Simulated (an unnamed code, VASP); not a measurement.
# K2Te in two plane-wave programs, part 2 of 2

Wanted: the spread between two codes on one cell, functional and k mesh. The cell is taken from a series of VASP runs on this material, whose earlier steps may have relaxed, scaled or displaced it; both programs get it as it stands.

VASP 6.6.1 and the unnamed code.

So far: Starting point; VASP: zone-centre phonons, LDA.

### 2. VASP: zone-centre phonons, LDA (continued)

Level of this step: LDA; plane waves and PAW (K_sv, Te) (VASP).

Numbers of over 12 decimals in the logs are rounded to 6 here.

OUTCAR, selected parts (step 2):

```text
ion  position               nearest neighbor table
   1  0.250  0.250  0.250-   3 3.53   3 3.53   3 3.53   3 3.53
   2  0.750  0.750  0.750-   3 3.53   3 3.53   3 3.53   3 3.53
   3  0.000  0.000  0.000-   2 3.53   2 3.53   2 3.53   1 3.53   1 3.53   1 3.53   2 3.53   1 3.53

  LATTYP: Found a face centered cubic cell.
 ALAT       =     8.1520000000

 Subroutine GETGRP returns: Found 48 space group operations
 (whereof 48 operations were pure point group operations)

The static configuration has the point symmetry O_h .

 Found     29 irreducible k-points:

   k-points           NKPTS =     29   k-points in BZ     NKDIM =     29   number of bands    NBANDS=     18

   dimension x,y,z NGX =    40 NGY =   40 NGZ =   40
   dimension x,y,z NGXF=    80 NGYF=   80 NGZF=   80

   ENCUT  =  400.0 eV  29.40 Ry    5.42 a.u.   9.40  9.40  9.40*2*pi/ulx,y,z

   NELECT =      24.0000    total number of electrons

 k-points in reciprocal lattice and weights: Automatic mesh
   0.00000000  0.00000000  0.00000000       0.002
   0.12500000  0.00000000  0.00000000       0.016
   0.25000000  0.00000000  0.00000000       0.016
   0.37500000  0.00000000  0.00000000       0.016
   0.50000000  0.00000000  0.00000000       0.008
   0.12500000  0.12500000  0.00000000       0.012
   0.25000000  0.12500000  0.00000000       0.047
   0.37500000  0.12500000  0.00000000       0.047
   0.50000000  0.12500000  0.00000000       0.047
[...]
-0.37500000  0.50000000  0.12500000       0.023
  -0.25000000  0.50000000  0.25000000       0.012

 average (electrostatic) potential at core
       1 -36.5123       2 -36.5123       3 -93.0419

  Total       -0.9578130     -0.9578130     -0.9578130      0.0000000      0.0000000      0.0000000
  in kB      -11.3307539    -11.3307539    -11.3307539      0.0000000      0.0000000      0.0000000
  external PRESSURE =     -11.3307539 kB  Pullay stress =       0.0000000 kB

  energy-cutoff  :      400.00
  volume of cell :      135.44
      direct lattice vectors                 reciprocal lattice vectors
     0.000000000  4.076000000  4.076000000    -0.122669284  0.122669284  0.122669284
     4.076000000  0.000000000  4.076000000     0.122669284 -0.122669284  0.122669284
     4.076000000  4.076000000  0.000000000     0.122669284  0.122669284 -0.122669284

 POSITION                                       TOTAL-FORCE (eV/Angst)
 -----------------------------------------------------------------------------------
      2.03800      2.03800      2.03800        -0.000000     -0.000000     -0.000000
      6.11400      6.11400      6.11400         0.000000      0.000000      0.000000
      0.00000      0.00000      0.00000        -0.000000     -0.000000     -0.000000
 -----------------------------------------------------------------------------------
    total drift:                                0.000000     -0.000000      0.000000

 MACROSCOPIC STATIC DIELECTRIC TENSOR (including local field effects in DFT)
 ------------------------------------------------------
           3.589623    -0.000000    -0.000000
           0.000000     3.589623     0.000000
          -0.000000     0.000000     3.589623
 ------------------------------------------------------

 PIEZOELECTRIC TENSOR (including local field effects)  for field in x, y, z        (C/m^2)
          XX          YY          ZZ          XY          YZ          ZX
  --------------------------------------------------------------------------------
  x     0.00000     0.00000     0.00000     0.00000     0.00000     0.00000
  y     0.00000     0.00000     0.00000     0.00000     0.00000     0.00000
  z     0.00000     0.00000     0.00000     0.00000     0.00000     0.00000

 BORN EFFECTIVE CHARGES (including local field effects) (in |e|, cummulative output)
 ---------------------------------------------------------------------------------
 ion    1
    1     0.96100     0.00000    -0.00000
    2    -0.00000     0.96100     0.00000
    3     0.00000     0.00000     0.96100
 ion    2
    1     0.96100     0.00000    -0.00000
    2    -0.00000     0.96100     0.00000
    3     0.00000     0.00000     0.96100
 ion    3
    1    -1.92200     0.00000     0.00000
    2    -0.00000    -1.92200     0.00000
    3     0.00000    -0.00000    -1.92200

 Eigenvectors and eigenvalues of the dynamical matrix
 ----------------------------------------------------

   1 f  =    3.127888 THz    19.653102 2PiTHz  104.335126 cm-1    12.935901 meV
             X         Y         Z           dx          dy          dz
      2.038000  2.038000  2.038000    -0.349506   -0.614691   -0.000000
      6.114000  6.114000  6.114000     0.349506    0.614691    0.000000
      0.000000  0.000000  0.000000    -0.000000   -0.000000    0.000000

   2 f  =    3.127888 THz    19.653102 2PiTHz  104.335126 cm-1    12.935901 meV
             X         Y         Z           dx          dy          dz
      2.038000  2.038000  2.038000     0.000000   -0.000000   -0.707107
      6.114000  6.114000  6.114000    -0.000000   -0.000000    0.707107
      0.000000  0.000000  0.000000    -0.000000    0.000000   -0.000000

   3 f  =    3.127888 THz    19.653102 2PiTHz  104.335126 cm-1    12.935901 meV
             X         Y         Z           dx          dy          dz
      2.038000  2.038000  2.038000    -0.614691    0.349506   -0.000000
      6.114000  6.114000  6.114000     0.614691   -0.349506    0.000000
      0.000000  0.000000  0.000000    -0.000000   -0.000000    0.000000

   4 f  =    2.915924 THz    18.321292 2PiTHz   97.264759 cm-1    12.059288 meV
             X         Y         Z           dx          dy          dz
      2.038000  2.038000  2.038000    -0.499692   -0.241838    0.046877
      6.114000  6.114000  6.114000    -0.499692   -0.241838    0.046877
      0.000000  0.000000  0.000000     0.552359    0.267327   -0.051818

   5 f  =    2.915924 THz    18.321292 2PiTHz   97.264759 cm-1    12.059288 meV
             X         Y         Z           dx          dy          dz
      2.038000  2.038000  2.038000    -0.239194    0.501681    0.038441
      6.114000  6.114000  6.114000    -0.239194    0.501681    0.038441
      0.000000  0.000000  0.000000     0.264405   -0.554558   -0.042493

   6 f  =    2.915924 THz    18.321292 2PiTHz   97.264759 cm-1    12.059288 meV
             X         Y         Z           dx          dy          dz
      2.038000  2.038000  2.038000    -0.058900    0.014353   -0.553805
      6.114000  6.114000  6.114000    -0.058900    0.014353   -0.553805
      0.000000  0.000000  0.000000     0.065108   -0.015866    0.612176

   7 f/i=    0.002159 THz     0.013567 2PiTHz    0.072023 cm-1     0.008930 meV
             X         Y         Z           dx          dy          dz
      2.038000  2.038000  2.038000     0.423266   -0.101572   -0.012396
      6.114000  6.114000  6.114000     0.423266   -0.101572   -0.012396
      0.000000  0.000000  0.000000     0.765816   -0.183775   -0.022428

   8 f/i=    0.002159 THz     0.013567 2PiTHz    0.072023 cm-1     0.008930 meV
             X         Y         Z           dx          dy          dz
      2.038000  2.038000  2.038000     0.051867    0.258441   -0.346617
      6.114000  6.114000  6.114000     0.051867    0.258441   -0.346617
      0.000000  0.000000  0.000000     0.093844    0.467597   -0.627134

   9 f/i=    0.002159 THz     0.013567 2PiTHz    0.072023 cm-1     0.008930 meV
             X         Y         Z           dx          dy          dz
      2.038000  2.038000  2.038000    -0.088206   -0.335435   -0.263302
      6.114000  6.114000  6.114000    -0.088206   -0.335435   -0.263302
      0.000000  0.000000  0.000000    -0.159592   -0.606902   -0.476393

 MACROSCOPIC STATIC DIELECTRIC TENSOR IONIC CONTRIBUTION
 ------------------------------------------------------
           2.928677     0.000000     0.000000
           0.000000     2.928677     0.000000
           0.000000     0.000000     2.928677
 ------------------------------------------------------

 ELASTIC MODULI CONTR FROM IONIC RELAXATION (kBar)
 Direction    XX          YY          ZZ          XY          YZ          ZX
 --------------------------------------------------------------------------------
 XX          -0.0000      0.0000      0.0000     -0.0000      0.0000     -0.0000
 YY           0.0000     -0.0000      0.0000     -0.0000     -0.0000      0.0000
 ZZ           0.0000      0.0000     -0.0000      0.0000      0.0000      0.0000
 XY          -0.0000     -0.0000      0.0000    -15.0622     -0.0000      0.0000
 YZ           0.0000     -0.0000      0.0000     -0.0000    -15.0622     -0.0000
 ZX          -0.0000      0.0000      0.0000     -0.0000     -0.0000    -15.0622
 --------------------------------------------------------------------------------

 PIEZOELECTRIC TENSOR IONIC CONTR  for field in x, y, z        (C/m^2)
          XX          YY          ZZ          XY          YZ          ZX
  --------------------------------------------------------------------------------
  x     0.00000    -0.00000     0.00000    -0.00000    -0.00000     0.00000
  y     0.00000    -0.00000    -0.00000     0.00000    -0.00000     0.00000
  z    -0.00000     0.00000     0.00000    -0.00000     0.00000    -0.00000
```

The dielectric response converges more slowly with the mesh than energies do, so tensor and charges may still move on a finer one.

### 3. The unnamed code: zone-centre phonons, LDA

The unnamed code runs on its default PAW (the set named soft_2) files.

The same cell, functional (in two slightly different forms) and mesh now go to the unnamed code, which takes its cutoff from its data sets.

The input, input.yaml:

```yaml
crystal:
  lattice:
    - [0.0, 4.076, 4.076]
    - [4.076, 0.0, 4.076]
    - [4.076, 4.076, 0.0]
  atoms:
    - { symbol: K, position: [0.25, 0.25, 0.25] }
    - { symbol: K, position: [0.75, 0.75, 0.75] }
    - { symbol: Te, position: [0.0, 0.0, 0.0] }
hamiltonian:
  xc: lda
  pseudopotentials: { kind: paw }
kpoints:
  mp_grid: { grid: [8, 8, 8] }
scf:
  occupations: { method: fixed }
phonons:
  method: dfpt
  qpoints: [[0, 0, 0]]
  dielectric: true
  rigid_motions: translations
```

Started as:

```sh
dft run input.yaml --threads 4 --pin off --max-ram 9216MiB --backend cpu --events-out ev --progress --plain --runs-dir out
```

The log of the run:

```text
Engine: dft, x86_64-unknown-linux-gnu
Pseudopotentials: kind: paw
Pseudopotential: K, paw, valence charge 9, recommended cutoff 420 eV (normal), K.paw
Pseudopotential: Te, paw, valence charge 16, recommended cutoff 420 eV (normal), Te.paw
Functional definition: SPW92
  exchange = slater_x
  correlation = pw_c
Crystal: 3 atoms, lattice volume = 135.436 Å³
Basis set: ecut = 420 eV, 2685 PW (Γ), exchange–correlation on 80×80×80 points (8 copies of the dense FFT grid, shifted against one another)
Bands: 21, of which v1, the nominal top of the filled ones, is band 17 counted from 1 (16 counted from 0)
Symmetry: 48 space group operations
k-points: 95 of 512 (irreducible under 4 space group operations, time reversal used)
Non-local potential: K, projectors of the file, l = 0: 3, l = 1: 2, l = 2: 2
Non-local potential: Te, projectors of the file, l = 0: 2, l = 1: 2, l = 2: 2, l = 3: 2
PAW form: soft (Blöchl's): semilocal exchange-correlation on the pseudo side does not see the compensation charge
PAW frozen core: K, regenerated for the run's functional, and the local potential with it (the file was generated under x = pbe(κ = 0.804, μ = 0.219515), c = pbe(β = 0.066725))
PAW frozen core: Te, regenerated for the run's functional, and the local potential with it (the file was generated under x = pbe(κ = 0.804, μ = 0.219515), c = pbe(β = 0.066725))
PAW one-centre angular grid: K, 110 points (default); XC on 64 Gauss nodes
PAW one-centre angular grid: Te, 590 points (default); XC on 64 Gauss nodes
Initial density: superposition of atomic densities (neutral atoms: chi_scale 0, normalization atom), corrected by the library's trained network
Initial wavefunctions: pseudopotential atomic-orbital guess
Functional: x = slater, c = lda
SCF iter   1: F=—  HF=-9822.790268 eV  |F-HF|=—  |Δ(HF+E_count)|=         —  Δρ=4.30e-3  dr2=1.21e-2  ethr=1.77e-3  ⟨swp⟩=5.3  Hψ=8851  notcnv=0  defer=175
preconditioner: auto → none  [insulator: Δε(μ)=1.956 eV  Ē_g=13.224 eV  n_scr=14 (ndim 8)  ℏωp=14.3 eV  f_vac=0.194  ε∞_Penn≈2.2]
SCF iter   2: F=—  HF=-9822.787075 eV  |F-HF|=—  |Δ(HF+E_count)|=   3.19e-3  Δρ=2.08e-3  dr2=2.30e-3  ethr=3.55e-5  ⟨swp⟩=2.3  Hψ=3481  notcnv=0  defer=183
SCF iter   3: F=—  HF=-9822.786726 eV  |F-HF|=—  |Δ(HF+E_count)|=   3.49e-4  Δρ=2.21e-4  dr2=1.40e-4  ethr=6.75e-6  ⟨swp⟩=2.5  Hψ=2803  notcnv=0  defer=183
SCF iter   4: F=—  HF=-9822.786694 eV  |F-HF|=—  |Δ(HF+E_count)|=   3.24e-5  Δρ=5.98e-5  dr2=9.42e-6  ethr=4.12e-7  ⟨swp⟩=2.0  Hψ=2426  notcnv=0  defer=169
SCF iter   5: F=—  HF=-9822.786691 eV  |F-HF|=—  |Δ(HF+E_count)|=   2.42e-6  Δρ=1.33e-5  dr2=1.42e-7  ethr=2.77e-8  ⟨swp⟩=2.1  Hψ=3562  notcnv=0  defer=36
SCF iter   6: F=—  HF=-9822.786691 eV  |F-HF|=—  |Δ(HF+E_count)|=   6.24e-8  Δρ=3.23e-6  dr2=6.40e-9  ethr=4.17e-10  ⟨swp⟩=2.0  Hψ=3576  notcnv=0  defer=11
SCF iter   7: F=—  HF=-9822.786691 eV  |F-HF|=—  |Δ(HF+E_count)|=   4.53e-9  Δρ=4.34e-7  dr2=1.67e-10  ethr=1.88e-11  ⟨swp⟩=3.0  Hψ=3584  notcnv=0  defer=11
SCF iter   8: F=-9822.786691 eV  HF=-9822.786691 eV  |F-HF|=1.82e-12  |Δ(HF+E_count)|=  6.91e-11  Δρ=4.17e-8  dr2=3.07e-12  ethr=1.00e-12  ⟨swp⟩=9.5  Hψ=13052  notcnv=0
SCF 1 converged in 8 iterations: F = -9822.786691 eV  dr2 = 3.07e-12
  greatest PAW one-centre occupation: 0.999 electrons in one spin orbital (limit 2), on the Te atom at site 2 (counted from 0), in its partial waves of l = 2
DFPT response loops at Γ: preconditioner auto → none (the input reference at scf.mixing.eps_inf says where Resta's filter doesn't serve); β = 0.50; Broyden in place of MSR1
── the response to a field inside a basis, on 8×8×8 k-points: an SCF that follows is theirs, and a resumed run solves both again ──
Bands: 18, of which v1, the nominal top of the filled ones, is band 17 counted from 1 (16 counted from 0)
k-points: 60 of 512 (irreducible under 12 space group operations)
Initial density: handed on by an earlier stage of this run
Initial wavefunctions: pseudopotential atomic-orbital guess (no wavefunctions were taken with the density)
Eigensolver: Dense (60 Hₖ)
SCF iter   1: F=—  HF=-9822.783614 eV  |F-HF|=—  |Δ(HF+E_count)|=         —  Δρ=5.23e-5  dr2=7.43e-7  ethr=1.00e-1
preconditioner: auto → none  [insulator: Δε(μ)=2.054 eV  Ē_g=12.076 eV  n_scr=14 (ndim 8)  ℏωp=14.3 eV  f_vac=0.183  ε∞_Penn≈2.4]
SCF iter   2: F=—  HF=-9822.783613 eV  |F-HF|=—  |Δ(HF+E_count)|=   2.36e-7  Δρ=2.47e-5  dr2=2.18e-7  ethr=2.18e-9
SCF iter   3: F=-9822.783613 eV  HF=-9822.783613 eV  |F-HF|=6.22e-8  |Δ(HF+E_count)|=   8.19e-8  Δρ=5.51e-6  dr2=7.38e-8  ethr=6.42e-10
SCF 1 converged in 3 iterations: F = -9822.783613 eV  dr2 = 7.38e-8
DFPT response loops at Γ: mixed as the last ones told, above
SCF converged after 8 iterations
Free energy (F): -9822.786691 eV
Harris-Foulkes:  -9822.786691 eV  (|F-HF|=1.82e-12)
Internal energy: -9822.786691 eV  (E = F + TS)
E sigma→0 (E₀):  -9822.786691 eV
Fermi energy:    2.292849 eV
--- Per-component energies (eV) ---
  E_band       = -553.814141
  E_kinetic    = 688.783376
  E_local      = -3101.839758  (includes V_loc(G=0)·N_el)
  E_nonlocal   = -273.350385
  E_hartree    = 1504.503566
  E_xc         = -389.423773
  E_vxc        = -431.479746  (∫ρ·V_xc dr)
  E_paw        = -5996.151545  (= ΣΔE_a)
  E_vpaw       = -444.934660  (= ΣTr[D̂ρ^β])
  E_aug_tail   = -0.000202  (compensation charges beyond the density's cutoff)
  E_ewald      = -2256.501632
  E_core_change = 1.193661  (= ΣΔE_core)
  E_smearing   = -0.000000  (= −TS)
  E_closure    = 0.000000  (closes the sum)
  Σ components = -9822.786691   (vs F -9822.786691, Δ=0.00e0)
--- Band table (eV; the first three rows and the last of 95) ---
  k-point 0: bands = [... 13 lower, -6.3443, 2.2343, 2.2343, 2.2343, 4.2555, 7.1467, 7.1467, 8.6829]
  k-point 1: bands = [... 13 lower, -6.3245, 2.0669, 2.2431, 2.2431, 4.5895, 7.1318, 7.1318, 8.4427]
  k-point 2: bands = [... 13 lower, -6.2772, 1.7900, 2.2641, 2.2641, 5.2701, 7.1221, 7.1221, 7.8189]
  k-point 94: bands = [... 13 lower, -6.1721, 1.8373, 1.8373, 2.2406, 5.5851, 7.1898, 7.1898, 7.7744]
--- Phonons (Γ-DFPT): 2 representative perturbations + reference, on 95 of 512 k-points (Σ response iterations 6) ---
  k mesh reduced under 4 symmetry operations, with k and −k counted as one. Each operation leaves every solved perturbation unchanged. A smaller set is not considered because the run solves the response to a homogeneous field
  ASR residual: 7.714e-5 → 0.000e0 eV/Å²; symmetrization residual: 8.219e-6 eV/Å²
  ASR residual per site (eV/Å²): 8.37e-6 8.37e-6 7.71e-5
  Γ frequencies (cm⁻¹): 0.00 0.00 0.00 96.50 96.50 96.50 104.03 104.03 104.03
  ε∞ (high-frequency dielectric tensor):
        3.591447    -0.000000    -0.000000
       -0.000000     3.591447    -0.000000
       -0.000000    -0.000000     3.591447
  ε⁰ (static dielectric tensor: ions relaxed, cell fixed):
        6.561324    -0.000000    -0.000000
       -0.000000     6.561324     0.000000
       -0.000000     0.000000     6.561324
  ε⁰ − ε∞ (ionic part):
        2.969877    -0.000000    -0.000000
       -0.000000     2.969877     0.000000
       -0.000000     0.000000     2.969877
  softest optical mode at Γ: 96.50 cm⁻¹; the repairs (sum rule, projections) moved no ω² at Γ by more than (0.82 cm⁻¹)²
  Born effective charges Z* (e; rows j = field, columns β = displacement):
    site 0:
         0.96052   -0.00000   -0.00000
        -0.00000    0.96052   -0.00000
         0.00000   -0.00000    0.96052
    site 1:
         0.96052    0.00000   -0.00000
         0.00000    0.96052    0.00000
        -0.00000   -0.00000    0.96052
    site 2:
        -1.92104   -0.00000    0.00000
        -0.00000   -1.92104   -0.00000
         0.00000    0.00000   -1.92104
  Z* charge neutrality: 2.579e-3 e pre-enforcement
  solved inside a basis spanned on kpoints, on 8×8×8 k-points, its susceptibility summed on 12×12×12: ε∞ is read to err by 8.1e-3, Z* by 1.8e-2 e (field_mesh: kpoints solves on kpoints); Z* is corrected for what the basis lacks
  optical modes at Γ without the LO–TO term, one row a degenerate level:
      ω (cm⁻¹)  modes    IR ((D/Å)²/amu)
         96.50      3             5.2681
        104.03      3             0.0000
  optical modes at Γ + LO–TO along q̂ = [1.0000, 0.0000, 0.0000]:
      ω (cm⁻¹)  modes    IR ((D/Å)²/amu)
         96.50      2             3.5121
        104.03      3             0.0000
        130.43      1             1.7560
  optical modes at Γ + LO–TO along q̂ = [0.0000, 1.0000, 0.0000]:
      ω (cm⁻¹)  modes    IR ((D/Å)²/amu)
         96.50      2             3.5121
        104.03      3             0.0000
        130.43      1             1.7560
  optical modes at Γ + LO–TO along q̂ = [0.0000, 0.0000, 1.0000]:
      ω (cm⁻¹)  modes    IR ((D/Å)²/amu)
         96.50      2             3.5121
        104.03      3             0.0000
        130.43      1             1.7560
--- Phonons (arbitrary-q DFPT): 1 explicit q-point ---
  q = [0, 0, 0] (of the zone-centre solve; hermiticity 9.42e-6, symmetrization 2.42e-7): 0.00 0.00 0.00 96.50 96.50 96.50 104.03 104.03 104.03
  sum rule: each row above includes the acoustic sum rule's correction from the zone centre's row sums; it moved no ω² by more than (0.41 cm⁻¹)²
```

The job ended after 33 s (4 threads of Intel Xeon 6975P-C (Granite Rapids), shared host; peak memory 1.4 GiB; 2 min of CPU time).

Reading the cycles: dr2 is the Hartree energy of the density residual (eV), the measure of convergence; HF is the Harris–Foulkes estimate of the energy, which meets the free energy F at convergence.

### 4. Differences

Known differences besides the potentials themselves: the two LDA forms differ slightly; the data sets hold 34 valence electrons in the unnamed code (default PAW (the set named soft_2) files) and 24 in VASP; the cutoff is 420 eV in the unnamed code and 400 eV in VASP; VASP's log shows a relativistic correction to its local exchange, the unnamed code's none. Total energies have different zeros and are not compared.

The two programs side by side:

```
                                     quantity  unnamed  VASP  difference
                                        ε∞ xx    3.59   3.59     +0.05 %
                                        ε∞ yy    3.59   3.59     +0.05 %
                                        ε∞ zz    3.59   3.59     +0.05 %
 Born charge of K1 (mean of the diagonal) (e)    0.96   0.96        0.00
Born charge of Te3 (mean of the diagonal) (e)   -1.92  -1.92        0.00
                   optical mode 1 to 3 (cm⁻¹)    96.5   97.3     -0.79 %
                   optical mode 4 to 6 (cm⁻¹)   104.0  104.3     -0.29 %
```

Modes are paired by rising frequency and degeneracy, not by their patterns, so a pair may still set unlike modes beside each other.

### 5. What the set-up changes

Further runs change the set-up of one program: the unnamed code's method, potentials or start, or VASP's data sets, cutoff or form of LDA. The table gives the unnamed code less VASP for each quantity, since a change that brings one quantity closer may part another.

```
                              run  optical mode 1 to 3 (%)  optical mode 4 to 6 (%)
                         as above                    -0.79                    -0.29
The unnamed code's all-electron LAPW method                    -0.77                    -0.26
```

The further unnamed-code run took 13 s on 4 threads of Intel Xeon 6975P-C (Granite Rapids), shared host.

### 6. Results

```
r.m.s. difference of the optical zone-centre modes, each program's sorted by frequency (zone-centre phonons, LDA) : 0.58 cm⁻¹
difference in optical mode 1 to 3 (zone-centre phonons, LDA)                                                      : -0.8 %
```

**Reading.** The r.m.s. difference of the optical zone-centre modes, each program's sorted by frequency is 0.58 cm⁻¹ (zone-centre phonons, LDA). Among the rows given in per cent, the largest difference of the zone-centre phonons, LDA pair is in optical mode 1 to 3, -0.8 %. For zone-centre phonons, LDA, no further run moves any of the tabulated differences by more than a quarter of its size. How closely two codes agree says nothing of how well the functional describes the real material.

[Lines on the potential files, build, host, timing and source positions are cut from VASP's logs without a mark.]

[Logs are printed without paths, hosts, clocks, repeated set-up lines and the standing remarks that a program may print on its own settings, such as how far it seeks lower states.]

[Hosts, paths, dates, database ids (printed as entryN), source tags and the programs' standing remarks are cut or masked in the printed files.]
